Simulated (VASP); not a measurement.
# LaSbTe: structure and properties in VASP, part 2 of 5

Wanted: the relaxed cell of LaSbTe and its properties. The start is a computed cell from the Materials Project.

VASP 6.6.1; r2SCAN; plane waves and PAW (La, Sb, Te).

Still holding for the runs below: The k-mesh is coarse for a metal.

So far. Step 2 (Relaxing cell and atoms (r2SCAN)): It ends with a largest force of 0.003 eV/Å and a pressure of 0.01 GPa. The relaxed cell has a = 4.438, c = 9.635 Å (conventional setting).

## Step 3: Density, ELF and potential (r2SCAN)

The relaxed cell gets a fresh self-consistent run, on a basis set for its own volume, to fix the density and to check the remaining stress.

The input, INCAR:

```
SYSTEM = LaSbTe
PREC = Accurate
ENCUT = 400
EDIFF = 1E-06
NELM = 100
ISMEAR = 0
SIGMA = 0.05
LREAL = .FALSE.
ALGO = Normal
METAGGA = R2SCAN
LASPH = .TRUE.
NBANDS = 28
LORBIT = 11
LWAVE = .FALSE.
LCHARG = .TRUE.
ISIF = 2
LELF = .TRUE.
LVHAR = .TRUE.
```

The input, POSCAR:

```
LaSbTe
1.0
    4.4380951360      0.0000000000      0.0000000000
    0.0000000000      4.4380951360      0.0000000000
    0.0000000000      0.0000000000      9.6346655253
La Sb Te
2 2 2
Direct
    0.0000000000      0.5000000000      0.7229641278
    0.5000000000      0.0000000000      0.2770358722
    0.0000000000      0.0000000000      0.0000000000
    0.5000000000      0.5000000000      0.0000000000
    0.0000000000      0.5000000000      0.3714674415
    0.5000000000      0.0000000000      0.6285325585
```

The input, KPOINTS:

```
Automatic mesh
0
Gamma
5 5 2
0 0 0
```

The projector-augmented-wave data sets are La, Sb and Te (PBE family, release 64).

Started as:

```console
$ mpirun -np 4 vasp_std
```

Log:

```text
[banner, memory and clock lines left out]
running    4 mpi-ranks, on    1 nodes
 distrk:  each k-point on    4 cores,    1 groups
 distr:  one band on    1 cores,    4 groups

 POSCAR found type information on POSCAR LaSbTe
 POSCAR found :  3 types and       6 ions
 [... a notice as in an earlier step ...]

 LDA part: xc-table for (None), standard interpolation
 POSCAR, INCAR and KPOINTS ok, starting setup
 FFT: planning ... GRIDC
 FFT: planning ... GRID_SOFT
 FFT: planning ... GRID
 WAVECAR not read
 entering main loop
       N       E                     dE             d eps       ncg     rms          rms(c)
DAV:   1     0.279742759486E+03    0.27974E+03   -0.13383E+04   672   0.145E+03
DAV:   2    -0.896384583614E+02   -0.36938E+03   -0.36096E+03   944   0.325E+02
DAV:   3    -0.171580832776E+03   -0.81942E+02   -0.79950E+02  1072   0.168E+02
DAV:   4    -0.178918177324E+03   -0.73373E+01   -0.72831E+01  1276   0.548E+01
DAV:   5    -0.179524773115E+03   -0.60660E+00   -0.60505E+00  1080   0.138E+01    0.706E+00
DAV:   6    -0.170415407311E+03    0.91094E+01   -0.43669E+00  1168   0.127E+01    0.477E+00
DAV:   7    -0.170489816679E+03   -0.74409E-01   -0.74161E-01  1240   0.490E+00    0.239E+00
DAV:   8    -0.170506874930E+03   -0.17058E-01   -0.99426E-02  1288   0.195E+00    0.909E-01
DAV:   9    -0.170513577545E+03   -0.67026E-02   -0.24714E-02  1288   0.103E+00    0.240E-01
DAV:  10    -0.170514259668E+03   -0.68212E-03   -0.56026E-03  1328   0.450E-01    0.189E-01
DAV:  11    -0.170513697047E+03    0.56262E-03   -0.13010E-03  1240   0.305E-01    0.740E-02
DAV:  12    -0.170513728875E+03   -0.31828E-04   -0.90417E-05  1272   0.709E-02    0.266E-02
DAV:  13    -0.170513735908E+03   -0.70333E-05   -0.27478E-05  1168   0.331E-02    0.137E-02
DAV:  14    -0.170513738862E+03   -0.29539E-05   -0.25320E-05  1224   0.308E-02    0.322E-03
DAV:  15    -0.170513738874E+03   -0.12272E-07   -0.19729E-06   848   0.110E-02
   1 F= -.17051374E+03 E0= -.17051087E+03  d E =-.574461E-02
```

Run time: 70 s. Hardware: 4 MPI ranks of Intel Xeon Platinum 8259CL at 2.50GHz (Skylake/Cascade Lake), shared host; peak memory 0.71 GiB.

Parts of OUTCAR (step 3):

```text
  LATTYP: Found a simple tetragonal cell.
 ALAT       =     4.4380951360
 C/A-ratio  =     2.1709010803

 Found     12 irreducible k-points:

   ENCUT  =  400.0 eV  29.40 Ry    5.42 a.u.   7.24  7.24 15.71*2*pi/ulx,y,z

   NELECT =      44.0000    total number of electrons

 E-fermi :   7.1028

 k-point     1 :       0.0000    0.0000    0.0000
  band No.  band energies     occupation
    ...
     17       5.3192      2.00000
     18       5.3192      2.00000
     19       6.4438      2.00000
     20       6.4968      2.00000
     21       6.4968      2.00000
     22       7.1697      0.05862
     23       7.7414      0.00000
     24       9.1609      0.00000
     25       9.3076      0.00000
     26       9.4392      0.00000
    ...

 k-point     2 :       0.2000    0.0000    0.0000
  band No.  band energies     occupation
    ...
     18       5.1831      2.00000
     19       5.3392      2.00000
     20       5.8993      2.00000
     21       6.6632      2.00000
     22       7.1091      0.85865
     23       8.5420      0.00000
     24       8.9274      0.00000
     25       8.9613      0.00000
     26       9.3376      0.00000
     27       9.3586      0.00000
    ...

  Total        0.0311642      0.0311642     -0.0007376      0.0000000      0.0000000      0.0000000
  in kB        0.2631093      0.2631093     -0.0062271      0.0000000      0.0000000      0.0000000
  external PRESSURE =       0.1733305 kB  Pullay stress =       0.0000000 kB

  energy-cutoff  :      400.00
  volume of cell :      189.77
      direct lattice vectors                 reciprocal lattice vectors
     4.438095136  0.000000000  0.000000000     0.225321894  0.000000000  0.000000000
     0.000000000  4.438095136  0.000000000     0.000000000  0.225321894  0.000000000
     0.000000000  0.000000000  9.634665525     0.000000000  0.000000000  0.103791875

 POSITION                                       TOTAL-FORCE (eV/Angst)
 -----------------------------------------------------------------------------------
      0.00000      2.21905      6.96552         0.000000     -0.000000      0.002023
      2.21905      0.00000      2.66915         0.000000     -0.000000     -0.002023
      0.00000      0.00000      0.00000         0.000000      0.000000      0.000000
      2.21905      2.21905      0.00000         0.000000     -0.000000      0.000000
      0.00000      2.21905      3.57896         0.000000     -0.000000      0.002809
      2.21905      0.00000      6.05570         0.000000     -0.000000     -0.002809
 -----------------------------------------------------------------------------------
    total drift:                                0.000000      0.000000      0.000000

  FREE ENERGIE OF THE ION-ELECTRON SYSTEM (eV)
  ---------------------------------------------------
  free  energy   TOTEN  =      -170.5137388744 eV

  energy  without entropy=     -170.5079942646  energy(sigma->0) =     -170.51086657

[... 6 parts as in an earlier step ...]

[... 6 further parts left out ...]
```

Numbers from this step:

```
SCF cycles              : 15
energy at zero smearing : -170.5109 eV
pressure                : 0.01733 GPa
```

Valence electrons inside each PAW sphere by angular momentum. Sphere charges, by row:

```tsv
atom	s (e)	p (e)	d (e)	f (e)	tot (e)
La1	1.982	5.677	0.628	0.137	8.424
La2	1.982	5.677	0.628	0.137	8.424
Sb3	1.163	1.226	0.027	0	2.416
Sb4	1.163	1.226	0.027	0	2.416
Te5	1.354	2.161	0.015	0	3.53
Te6	1.354	2.161	0.015	0	3.53
```

Electrostatic potential energy in the ac plane at fractional y = 0.000, with atoms of La and Sb and Te within 0.2 Å of it. With pseudopotentials it is smooth inside the atoms' cores, unlike the true potential.

Ten even steps from '_' (-95 eV) to '@' (4 eV), each cell a mean:
```
__..==%%@@@@@@@@@@@@@@##--__
==++##@@@@@@@@@@@@@@@@%%**==
%%@@@@@@@@@@@@@@@@@@@@@@@@%%
@@@@@@@@@@@@@@@@@@@@@@@@@@@@
@@@@@@@@@@@@@@@@@@@@@@@@@@@@
@@@@@@@@@@@@@@@@@@@@@@@@@@@@
@@@@@@@@@@%%****##%%@@@@@@@@
@@@@@@@@##==....::++%%@@@@@@
@@@@@@@@**::______--##@@@@@@
@@@@@@@@##--____..==%%@@@@@@
@@@@@@@@%%**====++##@@@@@@@@
@@@@@@@@@@@@%%%%@@@@@@@@@@@@
@@@@@@@@@@@@@@@@@@@@@@@@@@@@
@@@@@@@@@@@@@@@@@@@@@@@@@@@@
@@@@@@@@@@%%####%%%%@@@@@@@@
@@@@@@@@%%++--::==**%%@@@@@@
@@@@@@%%**::______==##@@@@@@
@@@@@@%%**..______--##@@@@@@
@@@@@@%%##++::..--**%%@@@@@@
@@@@@@@@%%%%##**##%%@@@@@@@@
@@@@@@@@@@@@@@@@@@@@@@@@@@@@
**##%%@@@@@@@@@@@@@@@@@@%%##
..--**%%@@@@@@@@@@@@@@##==::
____--%%@@@@@@@@@@@@@@**::__
```
Columns run along a (4.4 Å; values clipped at the 3rd and 97th percentile), rows up along c (9.6 Å). Atoms in or near the plane, at fractional coordinates: La at (0.50, 0.28), Sb at (0.00, 0.00), Te at (0.50, 0.63).

ELF in the ac plane at fractional y = 0.000, with atoms of La and Sb and Te within 0.2 Å of it. It is the smooth field of the valence electrons, not physical close to the nuclei.

Values, 24 rows by 14 columns, each cell a mean:
```
0.66 0.72 0.75 0.69 0.50 0.23 0.09 0.06 0.12 0.33 0.59 0.73 0.75 0.69
0.87 0.86 0.83 0.69 0.43 0.16 0.05 0.04 0.08 0.25 0.53 0.77 0.85 0.87
0.92 0.89 0.81 0.57 0.27 0.08 0.03 0.03 0.04 0.14 0.38 0.70 0.85 0.91
0.82 0.76 0.58 0.29 0.12 0.07 0.07 0.07 0.07 0.08 0.16 0.41 0.66 0.79
0.43 0.35 0.21 0.15 0.21 0.31 0.38 0.40 0.36 0.26 0.18 0.16 0.26 0.39
0.12 0.13 0.22 0.42 0.60 0.71 0.75 0.76 0.74 0.68 0.54 0.33 0.18 0.12
0.09 0.21 0.49 0.73 0.82 0.83 0.82 0.82 0.83 0.83 0.80 0.65 0.37 0.14
0.11 0.33 0.67 0.83 0.85 0.81 0.71 0.67 0.75 0.83 0.86 0.79 0.55 0.21
0.11 0.36 0.70 0.84 0.84 0.75 0.53 0.44 0.62 0.80 0.85 0.81 0.59 0.23
0.08 0.29 0.63 0.81 0.84 0.78 0.65 0.60 0.71 0.81 0.84 0.76 0.51 0.18
0.05 0.15 0.45 0.72 0.82 0.85 0.84 0.84 0.85 0.84 0.80 0.63 0.32 0.09
0.03 0.06 0.20 0.50 0.72 0.84 0.88 0.88 0.87 0.80 0.65 0.36 0.13 0.04
0.03 0.03 0.06 0.18 0.36 0.52 0.61 0.62 0.58 0.47 0.29 0.11 0.05 0.03
0.05 0.04 0.04 0.04 0.08 0.15 0.25 0.28 0.21 0.12 0.06 0.04 0.04 0.05
0.08 0.06 0.04 0.06 0.21 0.49 0.68 0.72 0.63 0.38 0.13 0.04 0.05 0.07
0.09 0.07 0.05 0.22 0.61 0.83 0.85 0.84 0.86 0.78 0.48 0.10 0.05 0.08
0.08 0.06 0.07 0.44 0.80 0.84 0.58 0.44 0.71 0.85 0.72 0.22 0.06 0.07
0.08 0.06 0.08 0.48 0.82 0.83 0.51 0.34 0.67 0.86 0.75 0.25 0.06 0.07
0.22 0.15 0.09 0.31 0.72 0.86 0.82 0.79 0.85 0.84 0.60 0.16 0.10 0.18
0.66 0.56 0.32 0.18 0.34 0.62 0.74 0.76 0.71 0.52 0.25 0.20 0.42 0.61
0.89 0.86 0.75 0.43 0.20 0.15 0.19 0.21 0.17 0.15 0.26 0.58 0.80 0.88
0.91 0.90 0.87 0.73 0.45 0.17 0.07 0.06 0.09 0.26 0.56 0.81 0.88 0.91
0.79 0.81 0.81 0.75 0.57 0.29 0.12 0.09 0.16 0.40 0.66 0.79 0.81 0.80
0.55 0.65 0.72 0.71 0.55 0.29 0.12 0.09 0.16 0.39 0.63 0.73 0.70 0.61
```
Columns run along a (4.4 Å), rows up along c (9.6 Å). Atoms in or near the plane, at fractional coordinates: La at (0.50, 0.28), Sb at (0.00, 0.00), Te at (0.50, 0.63).

Valence density in the ac plane at fractional y = 0.000, with atoms of La and Sb and Te within 0.2 Å of it. It is the smooth field of the valence electrons, not physical close to the nuclei.

Ten even steps from '0' (-0.4 e/Å³) to '9' (1.7 e/Å³), each cell a mean:
```
12332222222331
33322222222333
33322222222233
22222222222222
22222222222222
22222233322222
22223444433222
22234432343322
22234300244322
22234421343222
22223444443222
22222333332222
22222222222222
22222222222222
22222355432222
22224799863222
22236964895222
22237953895222
22235899974222
22223456542222
33222222222223
33332222222333
23332222222332
01332222223321
```
Columns run along a (4.4 Å), rows up along c (9.6 Å). Atoms in or near the plane, at fractional coordinates: La at (0.50, 0.28), Sb at (0.00, 0.00), Te at (0.50, 0.63).

In this run the pressure is 0.02 GPa, small enough to go on.

## Step 4: Bands along the symmetry lines (r2SCAN)

Levels along the symmetry lines show where the bands peak and cross; KPOINTS_OPT computes them in the converged potential.

Edit INCAR of step 3 so:

```diff
@@ -11,8 +11,6 @@
 LASPH = .TRUE.
-NBANDS = 28
+NBANDS = 38
 LORBIT = 11
 LWAVE = .FALSE.
-LCHARG = .TRUE.
-ISIF = 2
-LELF = .TRUE.
-LVHAR = .TRUE.
+LCHARG = .FALSE.
+KPAR = 4
```

POSCAR is that of step 3.

KPOINTS is that of step 3.

The input, KPOINTS_OPT:

```
Line mode
16
Line-mode
Reciprocal
  0.00000000   0.00000000   0.00000000 GAMMA
  0.00000000   0.50000000   0.00000000 X

  0.00000000   0.50000000   0.00000000 X
  0.50000000   0.50000000   0.00000000 M

  0.50000000   0.50000000   0.00000000 M
  0.00000000   0.00000000   0.00000000 GAMMA

  0.00000000   0.00000000   0.00000000 GAMMA
  0.00000000   0.00000000   0.50000000 Z

  0.00000000   0.00000000   0.50000000 Z
  0.00000000   0.50000000   0.50000000 R

  0.00000000   0.50000000   0.50000000 R
  0.50000000   0.50000000   0.50000000 A

  0.50000000   0.50000000   0.50000000 A
  0.00000000   0.00000000   0.50000000 Z

  0.00000000   0.50000000   0.00000000 X
  0.00000000   0.50000000   0.50000000 R

  0.50000000   0.50000000   0.00000000 M
  0.50000000   0.50000000   0.50000000 A
```

Started as:

```console
$ mpirun -np 4 vasp_std
```

Log:

```text
[banner, memory and clock lines left out]
running    4 mpi-ranks, on    1 nodes
 distrk:  each k-point on    1 cores,    4 groups
 distr:  one band on    1 cores,    1 groups

 POSCAR found type information on POSCAR LaSbTe
 POSCAR found :  3 types and       6 ions
 [... a notice as in an earlier step ...]

 LDA part: xc-table for (None), standard interpolation
 POSCAR, INCAR and KPOINTS ok, starting setup
 FFT: planning ... GRIDC
 FFT: planning ... GRID_SOFT
 FFT: planning ... GRID
 WAVECAR not read
 entering main loop
       N       E                     dE             d eps       ncg     rms          rms(c)
DAV:   1     0.267942072081E+03    0.26794E+03   -0.12880E+04   912   0.108E+03
DAV:   2    -0.101455515799E+03   -0.36940E+03   -0.33615E+03  1098   0.243E+02
DAV:   3    -0.173152701074E+03   -0.71697E+02   -0.66375E+02  1204   0.126E+02
DAV:   4    -0.179201662897E+03   -0.60490E+01   -0.60062E+01  1728   0.386E+01
DAV:   5    -0.179614321059E+03   -0.41266E+00   -0.41200E+00  1712   0.876E+00    0.696E+00
DAV:   6    -0.170409309884E+03    0.92050E+01   -0.41658E+00  1600   0.809E+00    0.479E+00
DAV:   7    -0.170485548321E+03   -0.76238E-01   -0.77633E-01  1784   0.418E+00    0.246E+00
DAV:   8    -0.170506266323E+03   -0.20718E-01   -0.10055E-01  1728   0.143E+00    0.897E-01
DAV:   9    -0.170513693767E+03   -0.74274E-02   -0.26435E-02  1768   0.802E-01    0.258E-01
DAV:  10    -0.170513494070E+03    0.19970E-03   -0.36947E-03  1808   0.260E-01    0.182E-01
DAV:  11    -0.170513687298E+03   -0.19323E-03   -0.94646E-04  1528   0.126E-01    0.704E-02
DAV:  12    -0.170513707211E+03   -0.19914E-04   -0.18095E-04  1744   0.702E-02    0.337E-02
DAV:  13    -0.170513732353E+03   -0.25142E-04   -0.70903E-05  1640   0.404E-02    0.145E-02
DAV:  14    -0.170513738567E+03   -0.62133E-05   -0.34611E-05  1824   0.232E-02    0.636E-03
DAV:  15    -0.170513739234E+03   -0.66766E-06   -0.21345E-06  1296   0.539E-03
   1 F= -.17051374E+03 E0= -.17051087E+03  d E =-.574524E-02
 Start KPOINTS_OPT (optional k-point list driver)
k-point batch [1-12\144]
       N       E                     dE             ncg
DAV:   1     0.385495240379E+04    0.18318E+03      912
DAV:   2    -0.742501379291E+03   -0.45975E+04     1076
DAV:   3    -0.162577032846E+04   -0.88327E+03     1220
DAV:   4    -0.169298876297E+04   -0.67218E+02     1768
DAV:   5    -0.169742120222E+04   -0.44324E+01     1744
DAV:   6    -0.169807151281E+04   -0.65031E+00     1816
DAV:   7    -0.169811886945E+04   -0.47357E-01     1768
DAV:   8    -0.169812424351E+04   -0.53741E-02     1808
DAV:   9    -0.169812467843E+04   -0.43493E-03     1744
DAV:  10    -0.169812474303E+04   -0.64596E-04     1592
DAV:  11    -0.169812474836E+04   -0.53338E-05     1360
DAV:  12    -0.169812474895E+04   -0.58381E-06     1112
[...]
k-point batch [133-144\144]
       N       E                     dE             ncg
DAV:   1     0.350560298110E+04   -0.11175E+05      912
DAV:   2    -0.944224005225E+03   -0.44498E+04     1162
DAV:   3    -0.180962204536E+04   -0.86540E+03     1230
DAV:   4    -0.186483144831E+04   -0.55209E+02     1568
DAV:   5    -0.186818980545E+04   -0.33584E+01     1816
DAV:   6    -0.186838336275E+04   -0.19356E+00     1680
DAV:   7    -0.186839759387E+04   -0.14231E-01     1808
DAV:   8    -0.186839871786E+04   -0.11240E-02     1632
DAV:   9    -0.186839881151E+04   -0.93659E-04     1728
DAV:  10    -0.186839881848E+04   -0.69642E-05     1464
DAV:  11    -0.186839881889E+04   -0.40763E-06     1216
```

Elapsed: 9.9 min, on 4 MPI ranks; peak memory 1.3 GiB; 37 min of CPU time.

Parts of OUTCAR (step 4):

```text
 Found     12 irreducible k-points:

   k-points           NKPTS =     12   k-points in BZ     NKDIM =     12   number of bands    NBANDS=     38

   NELECT =      44.0000    total number of electrons

 E-fermi :   7.1028

 k-point     1 :       0.0000    0.0000    0.0000
  band No.  band energies     occupation
    ...
     17       5.3192      2.00000
     18       5.3192      2.00000
     19       6.4438      2.00000
     20       6.4967      2.00000
     21       6.4967      2.00000
     22       7.1696      0.05872
     23       7.7414      0.00000
     24       9.1608      0.00000
     25       9.3075      0.00000
     26       9.4384      0.00000
    ...

 k-point     2 :       0.2000    0.0000    0.0000
  band No.  band energies     occupation
    ...
     18       5.1830      2.00000
     19       5.3391      2.00000
     20       5.8992      2.00000
     21       6.6632      2.00000
     22       7.1091      0.85931
     23       8.5420      0.00000
     24       8.9274      0.00000
     25       8.9613      0.00000
     26       9.3376      0.00000
     27       9.3585      0.00000
    ...

  Total        0.0313019      0.0313019     -0.0007844      0.0000000      0.0000000      0.0000000
  in kB        0.2642720      0.2642720     -0.0066223      0.0000000      0.0000000      0.0000000
  external PRESSURE =       0.1739739 kB  Pullay stress =       0.0000000 kB

 POSITION                                       TOTAL-FORCE (eV/Angst)
 -----------------------------------------------------------------------------------
      0.00000      2.21905      6.96552        -0.000000      0.000000      0.002329
      2.21905      0.00000      2.66915         0.000000      0.000000     -0.002329
      0.00000      0.00000      0.00000        -0.000000     -0.000000      0.000000
      2.21905      2.21905      0.00000        -0.000000      0.000000      0.000000
      0.00000      2.21905      3.57896        -0.000000      0.000000      0.002865
      2.21905      0.00000      6.05570        -0.000000      0.000000     -0.002865
 -----------------------------------------------------------------------------------
    total drift:                                0.000000      0.000000      0.000000

  FREE ENERGIE OF THE ION-ELECTRON SYSTEM (eV)
  ---------------------------------------------------
  free  energy   TOTEN  =      -170.5137392343 eV

  energy  without entropy=     -170.5079939982  energy(sigma->0) =     -170.51086662

[... 9 parts as in an earlier step ...]

[... 5 further parts left out ...]
```

Spin-orbit coupling is off here; with elements this heavy it splits and shifts levels by tenths of an eV or more.

This step gave:

```yaml
bands: 38
pressure: 0.01740 GPa
```

Electronic bands along the path, in eV, zero at the Fermi level; # counts the bands kept:

```tsv
point	#9	#10	#11	#12	#13	#14	#15	#16
Γ	-0.66	-0.61	-0.61	0.07	0.64	2.06	2.20	2.34
0.53 of the way	-1.60	-1.50	-0.53	-0.14	1.34	1.74	1.84	2.14
X	-0.87	-0.87	-0.72	-0.72	0.06	0.06	2.40	2.40
0.53 of the way	-1.79	-1.79	-1.05	-1.05	2.26	2.26	2.52	2.52
M	-1.58	-1.58	-1.38	-1.38	2.37	2.37	2.58	2.58
0.47 of the way	-1.48	-1.47	-0.82	-0.57	1.21	2.35	2.43	2.46
Γ	-0.66	-0.61	-0.61	0.07	0.64	2.06	2.20	2.34
0.53 of the way	-0.72	-0.59	-0.59	-0.52	0.84	2.03	2.21	2.35
Z	-1.17	-0.76	-0.59	-0.59	1.05	1.85	2.35	2.37
0.47 of the way	-1.29	-1.15	-1.14	-0.38	1.63	1.70	1.87	1.88
R	-0.92	-0.92	-0.63	-0.63	0.38	0.38	2.42	2.42
0.47 of the way	-1.71	-1.71	-1.06	-1.06	2.12	2.12	2.45	2.45
A	-1.55	-1.55	-1.41	-1.41	2.38	2.38	2.45	2.45
0.47 of the way	-1.30	-1.26	-1.08	-0.98	1.26	2.35	2.39	2.42
Z	-1.17	-0.76	-0.59	-0.59	1.05	1.85	2.35	2.37
jump to X	-0.87	-0.87	-0.72	-0.72	0.06	0.06	2.40	2.40
0.53 of the way	-0.90	-0.90	-0.67	-0.67	0.24	0.24	2.41	2.41
R	-0.92	-0.92	-0.63	-0.63	0.38	0.38	2.42	2.42
jump to M	-1.58	-1.58	-1.38	-1.38	2.37	2.37	2.58	2.58
0.47 of the way	-1.57	-1.57	-1.39	-1.39	2.40	2.40	2.52	2.52
A	-1.55	-1.55	-1.41	-1.41	2.38	2.38	2.45	2.45
```

Of the projections kept (La, Sb, Te), the largest for each band there; the rest of the weight can lie on other orbitals:

```tsv
point	#9	#10	#11	#12	#13	#14	#15	#16
Γ	La 0.55	Te 0.80	Te 0.80	Te 0.67	La 0.84	La 0.79	La 0.92	La 0.89
X	Sb 0.45	Sb 0.45	Sb 0.78	Sb 0.78	Sb 0.80	Sb 0.80	La 0.97	La 0.97
M	Sb 0.57	Sb 0.57	Te 0.64	Te 0.64	La 0.97	La 0.97	La 0.99	La 0.99
Γ	La 0.55	Te 0.80	Te 0.80	Te 0.67	La 0.84	La 0.79	La 0.92	La 0.89
Z	Te 0.86	La 0.57	Te 0.81	Te 0.81	La 0.86	La 0.85	La 0.95	La 0.91
R	Sb 0.39	Sb 0.39	Sb 0.77	Sb 0.77	Sb 0.65	Sb 0.65	La 0.99	La 0.99
```

There is no gap at this level.

(Continued in part 3 of 5.)

[Lines on the potential files, build, host, timing and source positions are cut from VASP's logs without a mark.]

[Logs are printed without paths, hosts, clocks, repeated set-up lines and the standing remarks that a program may print on its own settings, such as how far it seeks lower states.]

[Hosts, paths, dates, database ids (printed as entryN), source tags and the programs' standing remarks are cut or masked in the printed files.]

[A measured line is paired with the nearest computed mode of its activity, which favours agreement.]

[In band tables of VASP the shares of atoms and orbitals are scaled to a sum of 1 inside the atoms' spheres.]
